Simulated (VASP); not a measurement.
# SrMg3: single point with PBEsol

The system is SrMg3.

```xyz
4
Lattice="4.6722 0.0000 0.0000 0.0000 4.6722 0.0000 0.0000 0.0000 4.6722" Properties=species:S:1:pos:R:3 pbc="T T T"
Sr    0.0000    0.0000    0.0000
Mg    2.3361    2.3361    0.0000
Mg    2.3361    0.0000    2.3361
Mg    0.0000    2.3361    2.3361
```

```
Program             : VASP 6.6.1
Task                : single point
Functional          : PBEsol
Potentials or basis : VASP PAW PBE potentials, release 64 (Sr_sv, Mg)
Cutoff              : 520 eV
k mesh              : 5 × 5 × 5
Occupations         : gaussian, width 0.05 eV
Spin                : no spin polarisation
```

| Property | Result |
| --- | --- |
| Pressure | 5.0 GPa |
| Band gap on the k mesh | zero (band 8 reaches 3.29 eV, above the bottom of band 9 at 2.48 eV) |

Levels at points of the mesh, in eV from the Fermi level:
```
           k point  band 3  band 4  band 5  band 6  band 7  band 8  band 9  band 10  band 11  band 12
(0.00, 0.00, 0.00)  -17.25  -17.25   -6.02   -0.64   -0.64    0.63    0.63     0.63     2.55     3.00
```

Wall time 11 s on 1 thread of Intel(R) Xeon(R) 6975P-C (Granite Rapids), on a shared host, peak memory 0.2 GiB.

Caveat: the PAW data sets were made with another functional, which shifts forces and pressure a little.
